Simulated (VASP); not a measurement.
# PtAu in VASP: reference runs

How does PtAu come out in PBE? The cell is run as given.

Everything below comes from runs of VASP 6.6.1. Logs are shortened: lines on timing, memory, paths and dates and some standing lists are left out, and cuts for length are marked.

## (1) The undisturbed slab

The cell holds a slab with vacuum, 6 atoms: a = 2.819 Å, b = 2.819 Å, c = 26.884 Å, α = 90.00°, β = 90.00°, γ = 120.00°.

## (2) Single point, PBE (the (0 0 1) slab of PtAu, cut from the database cell, not relaxed)

The input, INCAR:

```
ALGO = Normal
DIPOL = 0.5 0.5 0.500
EDIFF = 1E-7
ENCUT = 520
GGA = PE
IDIPOL = 3
ISIF = 2
ISMEAR = -1
LASPH = True
LCHARG = False
LDIPOL = True
LREAL = False
LWAVE = False
NBANDS = 40
NELM = 100
PREC = Accurate
SIGMA = 0.05
```

The input, KPOINTS:

```
k-points
0
Gamma
  11 11 1
```

The input, POSCAR:

```
PtAu
1.0
    2.8192956260      0.0000000000      0.0000000000
   -1.4096478130      2.4415816329      0.0000000000
    0.0000000000      0.0000000000     26.8835143118
Pt Au
3 3
Direct
    0.3333333333      0.6666666667      0.2789813829
    0.0000000000      0.0000000000      0.4557962766
    0.6666666667      0.3333333333      0.6326111703
    0.6666666667      0.3333333333      0.3673888297
    0.3333333333      0.6666666667      0.5442037234
    0.0000000000      0.0000000000      0.7210186171
```

Potentials or basis: VASP PAW PBE potentials, release 64 (Pt, Au).

The run is started by

```sh
> cat potpaw_PBE.64/Pt/POTCAR potpaw_PBE.64/Au/POTCAR > POTCAR
> mpirun -np 1 vasp_std > vasp.out
```

OUTCAR:

```text
EDIFF = 1E-7
   ENCUT = 520
   GGA = PE
   ISIF = 2
   ISMEAR = -1
   LASPH = True
   LREAL = False
   NELM = 100
   PREC = Accurate

 ion  position               nearest neighbor table
   1  0.333  0.667  0.279-   4 2.88   4 2.88   4 2.88
   2  0.000  0.000  0.456-   5 2.88   5 2.88   5 2.88   4 2.88   4 2.88   4 2.88
   3  0.667  0.333  0.633-   6 2.88   6 2.88   6 2.88   5 2.88   5 2.88   5 2.88
   4  0.667  0.333  0.367-   1 2.88   1 2.88   1 2.88   2 2.88   2 2.88   2 2.88
   5  0.333  0.667  0.544-   2 2.88   2 2.88   2 2.88   3 2.88   3 2.88   3 2.88
   6  0.000  0.000  0.721-   3 2.88   3 2.88   3 2.88

  LATTYP: Found a hexagonal cell.
 ALAT       =     2.8192956260
 C/A-ratio  =     9.5355428724

  Lattice vectors:

 A1 = (   2.8192956260,   0.0000000000,   0.0000000000)
 A2 = (  -1.4096478130,   2.4415816329,   0.0000000000)
 A3 = (   0.0000000000,   0.0000000000,  26.8835143118)

Analysis of symmetry for initial positions (statically):
=====================================================================
 Subroutine PRICEL returns:
 Original cell was already a primitive cell.

 Routine SETGRP: Setting up the symmetry group for a
 hexagonal supercell.

 Subroutine GETGRP returns: Found  6 space group operations
 (whereof  6 operations were pure point group operations)
 out of a pool of 24 trial point group operations.

The static configuration has the point symmetry C_3v.

Analysis of symmetry for dynamics (positions and initial velocities):
=====================================================================
 Subroutine PRICEL returns:
 Original cell was already a primitive cell.

 Routine SETGRP: Setting up the symmetry group for a
 hexagonal supercell.

 Subroutine GETGRP returns: Found  6 space group operations
 (whereof  6 operations were pure point group operations)
 out of a pool of 24 trial point group operations.

The dynamic configuration has the point symmetry C_3v.

 Subroutine INISYM returns: Found  6 space group operations
 (whereof  6 operations are pure point group operations),
 and found     1 'primitive' translations

----------------------------------------------------------------------------------------

                                     Primitive cell

  volume of cell :     185.0538

  direct lattice vectors                    reciprocal lattice vectors
     2.819295626  0.000000000  0.000000000     0.354698525  0.204785289  0.000000000
    -1.409647813  2.441581633  0.000000000     0.000000000  0.409570578  0.000000000
     0.000000000  0.000000000 26.883514312     0.000000000  0.000000000  0.037197518

  length of vectors
     2.819295626  2.819295626 26.883514312     0.409570578  0.409570578  0.037197518

  position of ions in fractional coordinates (direct lattice)
     0.333333333  0.666666667  0.278981383
     0.000000000  0.000000000  0.455796277
     0.666666667  0.333333333  0.632611170
     0.666666667  0.333333333  0.367388830
     0.333333333  0.666666667  0.544203723
     0.000000000  0.000000000  0.721018617

  ion indices of the primitive-cell ions
   primitive index   ion index
                 1           1
                 2           2
                 3           3
                 4           4
                 5           5
                 6           6

----------------------------------------------------------------------------------------

 KPOINTS: k-points

Automatic generation of k-mesh.
 Grid dimensions read from file:
 generate k-points for:   11   11    1

 Generating k-lattice:

  Cartesian coordinates                     Fractional coordinates (reciprocal lattice)
     0.032245320  0.018616844  0.000000000     0.090909091 -0.000000000  0.000000000
     0.000000000  0.037233689  0.000000000     0.000000000  0.090909091  0.000000000
     0.000000000  0.000000000  0.037197518     0.000000000  0.000000000  1.000000000

  Length of vectors
     0.037233689  0.037233689  0.037197518

  Shift w.r.t. Gamma in fractional coordinates (k-lattice)
     0.000000000  0.000000000  0.000000000

 Subroutine IBZKPT returns following result:
 ===========================================

 Found     16 irreducible k-points:

 Following reciprocal coordinates:
            Coordinates               Weight
  0.000000  0.000000  0.000000      1.000000
  0.090909  0.000000  0.000000      6.000000
  0.181818  0.000000  0.000000      6.000000
  0.272727  0.000000  0.000000      6.000000
  0.363636  0.000000  0.000000      6.000000
  0.454545  0.000000  0.000000      6.000000
[... 8 lines left out ...]
  0.272727  0.272727  0.000000      6.000000
  0.363636  0.272727  0.000000      6.000000
   k-points           NKPTS =     16   k-points in BZ     NKDIM =     16   number of bands    NBANDS=     40
   number of dos      NEDOS =    301   number of ions     NIONS =      6
   total plane-waves  NPLWV = 115200
   dimension x,y,z NGX =    24 NGY =   24 NGZ =  200
   dimension x,y,z NGXF=    48 NGYF=   48 NGZF=  400
   ions per type =               3   3
   NGX,Y,Z   is equivalent  to a cutoff of  14.15, 14.15, 12.37 a.u.
   NGXF,Y,Z  is equivalent  to a cutoff of  28.30, 28.30, 24.74 a.u.
 SYSTEM =  unknown system
   PREC   = accura    normal or accurate (medium, high low for compatibility)
   ISTART =      0    job   : 0-new  1-cont  2-samecut
   ICHARG =      2    charge: 1-file 2-atom 10-const
   ISPIN  =      1    spin polarized calculation?
   LNONCOLLINEAR =      F non collinear calculations
   LSORBIT =      F    spin-orbit coupling
   LASPH  =      T    aspherical Exc in radial PAW
   ENCUT  =  520.0 eV  38.22 Ry    6.18 a.u.   5.24  5.24 49.99*2*pi/ulx,y,z
   NELM   =    100;   NELMIN=  2; NELMDL= -5     # of ELM steps
   EDIFF  = 0.1E-06   stopping-criterion for ELM
   LREAL  =      F    real-space projection
[... 7 lines left out ...]
   TEBEG  =    0.0;   TEEND  =   0.0 temperature during run
   PSTRESS=    0.0 pullay stress
   NELECT =      63.0000    total number of electrons
   NUPDOWN=      -1.0000    fix difference up-down
   EMIN   =  10.00;   EMAX   =-10.00  energy-range for DOS
   EFERMI =   0.00;   METHOD = LEGACY
   ISMEAR =    -1;   SIGMA  =   0.05  broadening in eV -4-tet -1-fermi 0-gaus
   EFERMI_NEDOS =   21; number of points for ismear=-14 and -15
   IALGO  =     38    algorithm
   IMIX   =      4    mixing-type and parameters
     AMIX     =   0.40;   BMIX     =  1.00
     AMIX_MAG =   1.60;   BMIX_MAG =  1.00
  volume/ion in A,a.u.               =      30.84       208.13
  Fermi-wavevector in a.u.,A,eV,Ry     =   1.143113  2.160170 17.778823  1.306707
  Thomas-Fermi vector in A             =   2.279809
   LORBIT       =      0    0 simple, 1 ext, 2 COOP (PROOUT), +10 PAW based schemes
   GGA     = PE    functional components
   LHFCALC =     F    Hartree Fock is set to
   AEXX    =    0.0000 exact exchange contribution
   IVDW    =     0    specifies the selected vdW correction
   LEPSILON=     F    determine dielectric tensor
   LRPA    =     F    only Hartree local field effects (RPA)
 non-spin polarized calculation
  energy-cutoff  :      520.00
  volume of cell :      185.05
 maximum number of plane-waves:      5011
 NGX is ok and might be reduce to    24
   NGX = 11   NGY = 11   NGZ = 99

 dipolmoment           0.000000      0.000000      0.035770 electrons x Angstroem

 number of electron      62.9999996 magnetization

 dipolmoment           0.000000      0.000000     -0.015897 electrons x Angstroem

 Free energy of the ion-electron system (eV)
  ---------------------------------------------------
  ext. energy  EPLUGINS =         0.00000000
  ---------------------------------------------------
  free energy    TOTEN  =       -26.90485061 eV

  energy without entropy =      -26.86510618  energy(sigma->0) =      -26.88497839

 E-fermi :   2.3935     XC(G=0):  -7.5060

 val. band max:        2.3836265864   @ k =   0.4545   0.0909   0.0000
 cond. band min:       2.4274842294   @ k =   0.1818   0.1818   0.0000
 fundamental gap:      0.0438576430
 Fermi energy:         2.3934822217

 k-point     1 :       0.0000    0.0000    0.0000
  band No.  band energies     occupation
      1      -6.8082      2.00000
      2      -6.1944      2.00000
      3      -5.4563      2.00000
      4      -4.6292      2.00000
      5      -4.3725      2.00000
      6      -4.2638      2.00000
[... 32 lines left out ...]
     39       7.8011      0.00000
     40       8.6664      0.00000

 k-point     2 :       0.0909    0.0000    0.0000
  band No.  band energies     occupation
      1      -6.5336      2.00000
      2      -5.9245      2.00000
      3      -5.1858      2.00000
      4      -4.3704      2.00000
      5      -4.1238      2.00000
      6      -4.0125      2.00000
[... 32 lines left out ...]
     39       7.9720      0.00000
     40       8.8497      0.00000

 k-point     3 :       0.1818    0.0000    0.0000
  band No.  band energies     occupation
      1      -5.7719      2.00000
      2      -5.1962      2.00000
      3      -4.4862      2.00000
      4      -3.7545      2.00000
      5      -3.5140      2.00000
      6      -3.4045      2.00000
[... 32 lines left out ...]
     39       8.5432      0.00000
     40       9.4369      0.00000

 k-point     4 :       0.2727    0.0000    0.0000
  band No.  band energies     occupation
      1      -4.7944      2.00000
      2      -4.3568      2.00000
      3      -3.8764      2.00000
      4      -3.4664      2.00000
      5      -3.1862      2.00000
      6      -3.0690      2.00000
[... 32 lines left out ...]
     39       9.5477      0.00000
     40      10.3871      0.00000
[... 428 lines left out ...]
     39       8.7227      0.00000
     40       9.2301      0.00000

 k-point    15 :       0.2727    0.2727    0.0000
  band No.  band energies     occupation
      1      -3.2648      2.00000
      2      -2.9749      2.00000
      3      -2.9149      2.00000
      4      -2.7963      2.00000
      5      -2.6748      2.00000
      6      -2.5332      2.00000
[... 32 lines left out ...]
     39       9.1841      0.00000
     40       9.3152      0.00000

 k-point    16 :       0.3636    0.2727    0.0000
  band No.  band energies     occupation
      1      -3.1588      2.00000
      2      -2.8911      2.00000
      3      -2.8412      2.00000
      4      -2.6698      2.00000
      5      -2.5745      2.00000
      6      -2.4560      2.00000
[... 32 lines left out ...]
     39       8.8661      0.00000
     40       9.1360      0.00000

------------------------ aborting loop because EDIFF is reached ----------------------------------------

 vacuum level on the upper side and lower side of the slab       (xc-potential included)        -0.311         0.125

  FORCE on cell =-STRESS in cart. coord.  units (eV):
  Direction    XX          YY          ZZ          XY          YZ          ZX
  --------------------------------------------------------------------------------------
  -------------------------------------------------------------------------------------
  Total       -0.4611451     -0.4611451      1.4126641      0.0000000      0.0000000      0.0000000
  in kB       -3.9925489     -3.9925489     12.2307074      0.0000000      0.0000000      0.0000000
  external PRESSURE =       1.4152032 kB  Pullay stress =       0.0000000 kB

 VOLUME and BASIS-vectors are now :
 -----------------------------------------------------------------------------
  energy-cutoff  :      520.00
  volume of cell :      185.05
      direct lattice vectors                 reciprocal lattice vectors
     2.819295626  0.000000000  0.000000000     0.354698525  0.204785289  0.000000000
    -1.409647813  2.441581633  0.000000000     0.000000000  0.409570578  0.000000000
     0.000000000  0.000000000 26.883514312     0.000000000  0.000000000  0.037197518

 POSITION                                       TOTAL-FORCE (eV/Angst)
 -----------------------------------------------------------------------------------
     -0.00000      1.62772      7.50000        -0.000000     -0.000000     -0.098014
      0.00000      0.00000     12.25341         0.000000     -0.000000      0.055030
      1.40965      0.81386     17.00681        -0.000000      0.000000     -0.136325
      1.40965      0.81386      9.87670         0.000000      0.000000     -0.011030
     -0.00000      1.62772     14.63011         0.000000      0.000000     -0.061511
      0.00000      0.00000     19.38351         0.000000     -0.000000      0.251850
 -----------------------------------------------------------------------------------
    total drift:                                0.000000     -0.000000     -0.000006

  FREE ENERGIE OF THE ION-ELECTRON SYSTEM (eV)
  ---------------------------------------------------
  free  energy   TOTEN  =       -26.9048506085 eV

  energy  without entropy=      -26.8651061774  energy(sigma->0) =      -26.88497839

 vacuum level on the upper side and lower side of the slab         7.762         8.215
```

Run time: 4.5 min. Hardware: 1 thread of AMD EPYC 7R13 (Zen 3), shared host; peak memory 0.35 GiB.

What came out:

```yaml
Free_energy: -26.9049 eV
Largest_force: 0.252 eV/Å
Band_gap_on_the_k_mesh: none (metal or under the smearing width)
```

Forces on the atoms (eV/Å):
```
Pt   0.000  0.000 -0.098
Pt   0.000  0.000  0.055
Pt   0.000  0.000 -0.136
Au   0.000  0.000 -0.011
Au   0.000  0.000 -0.062
Au   0.000  0.000  0.252
```

Levels at points of the mesh, in eV from the Fermi level:
```tsv
k point	band 29	band 30	band 31	band 32	band 33	band 34	band 35	band 36
(0.00, 0.00, 0.00)	-1.92	-0.64	-0.64	-0.36	-0.36	-0.14	-0.14	-0.14
```

The run has no spin-orbit coupling, so splittings on Au, Pt are missing.
